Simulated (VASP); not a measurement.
Li3Sc4Si4O16 (a cell with a defect): single point with PBEsol

Crystal: Li3Sc4Si4O16 (a cell with a defect).

```xyz
27
Lattice="10.3072 0.0000 0.0000 0.0000 5.9006 0.0000 0.0000 0.0000 4.7611" Properties=species:S:1:pos:R:3 pbc="T T T"
Li   -0.0972    2.8056   -0.0567
Li    5.0348   -0.1477    2.4646
Li    5.1690    2.8803    2.3241
Sc    2.7675    4.4825    0.0986
Sc    7.4873    1.4347    4.7166
Sc    2.2485    1.4934    2.4107
Sc    8.0093    4.3804    2.3255
Si    0.9008    4.4618    2.7736
Si    9.3669    1.5271    2.0781
Si    4.2949    1.4690    0.3182
Si    6.1838    4.4756    4.4205
O     1.0317    4.4438    1.1794
O     9.3999    1.4405    3.6593
O     4.1435    1.5582    3.5127
O     6.1121    4.3919    1.2809
O     4.6467    4.4756    3.7888
O     5.7521    1.5301    0.8838
O     0.5553    1.4154    1.3594
O     9.7094    4.3007    3.2829
O     1.7160    5.7176    3.4306
O     8.6209    2.7245    1.2313
O     3.4976    0.2077    1.1445
O     6.8997    3.1183    3.5944
O     8.5077    0.1582    1.3615
O     1.7221    3.1458    3.4905
O     6.8987    5.7298    3.7137
O     3.3855    2.8003    0.9860
```

```yaml
Program: VASP 6.6.1
Task: single point
Functional: PBEsol
Potentials_or_basis: VASP PAW PBE potentials, release 64 (Li_sv, Sc_sv, Si, O)
Cutoff: 520 eV
k_mesh: 1 × 2 × 2
Occupations: fermi-dirac, width 0.05 eV
Spin: no spin polarisation
Dipole_correction: no
Charge: -1
Further_INCAR_settings: LREAL = Auto; ALGO = Normal; EDIFF = 1e-06; NBANDS = 102; NELECT = 166.0
```

| Item | Value |
| --- | --- |
| Largest force | 3.866 eV/Å |
| Band gap on the k mesh | 3.82 eV, indirect (least direct gap 3.94 eV) |

Forces in eV/Å, atoms in the order of the input:
```
Li   0.556  0.262  0.081
Li  -0.133  0.289 -0.330
Li  -0.073  0.373  0.332
Sc  -0.256 -0.102 -0.329
Sc   1.859  0.347 -0.132
Sc  -0.070  0.253 -0.255
Sc   0.331  0.422 -0.584
Si   0.754 -0.700 -0.432
Si   1.563 -2.859 -1.940
Si  -3.658  0.870  0.898
Si  -2.749 -2.446  0.102
O    0.503 -0.378 -0.324
O   -1.418  0.420  0.060
O    0.114 -0.641 -1.298
O    0.761  0.135 -0.750
O    0.391 -0.013  0.495
O    1.138 -0.009  1.383
O   -0.640  0.814  1.032
O   -0.720 -0.148  0.633
O    0.601 -0.130  0.367
O   -0.676  0.305  0.226
O    0.591  1.017 -0.709
O   -0.327  1.237  1.348
O    0.008  2.070  0.571
O   -0.285  0.953 -0.227
O    0.572 -0.251 -0.703
O    1.263 -2.090  0.485
```

Levels at points of the mesh, in eV from the valence-band top:
| k point | band 80 | band 81 | band 82 | band 83 | band 84 | band 85 | band 86 | band 87 |
| --- | --- | --- | --- | --- | --- | --- | --- | --- |
| (0.00, 0.00, 0.00) | -0.83 | -0.73 | -0.67 | -0.13 | 3.82 | 4.34 | 4.38 | 4.43 |
| (0.00, 0.50, 0.00) | -0.96 | -0.91 | -0.74 | -0.60 | 4.33 | 4.40 | 4.57 | 4.68 |
| (0.00, 0.00, 0.50) | -0.72 | -0.66 | -0.60 | 0.00 | 4.17 | 4.21 | 4.52 | 4.64 |
| (0.00, 0.50, 0.50) | -0.81 | -0.64 | -0.52 | -0.48 | 4.44 | 4.50 | 4.57 | 4.67 |

Wall time 4.4 min on 1 thread of Intel(R) Xeon(R) Platinum 8488C (Sapphire Rapids) (shared host), peak memory 0.39 GiB.

Caveat: the k mesh is coarse (spacing up to 0.66 Å⁻¹), so the values aren't converged; the cell carries a net charge on a neutralising background, which shifts energy and pressure; the cell is charged against a uniform background, so pressure and absolute levels hang on convention; the PAW data sets were made with another functional, which shifts forces and pressure a little. A hybrid or GW would open this gap; PBEsol tends to underestimate it.
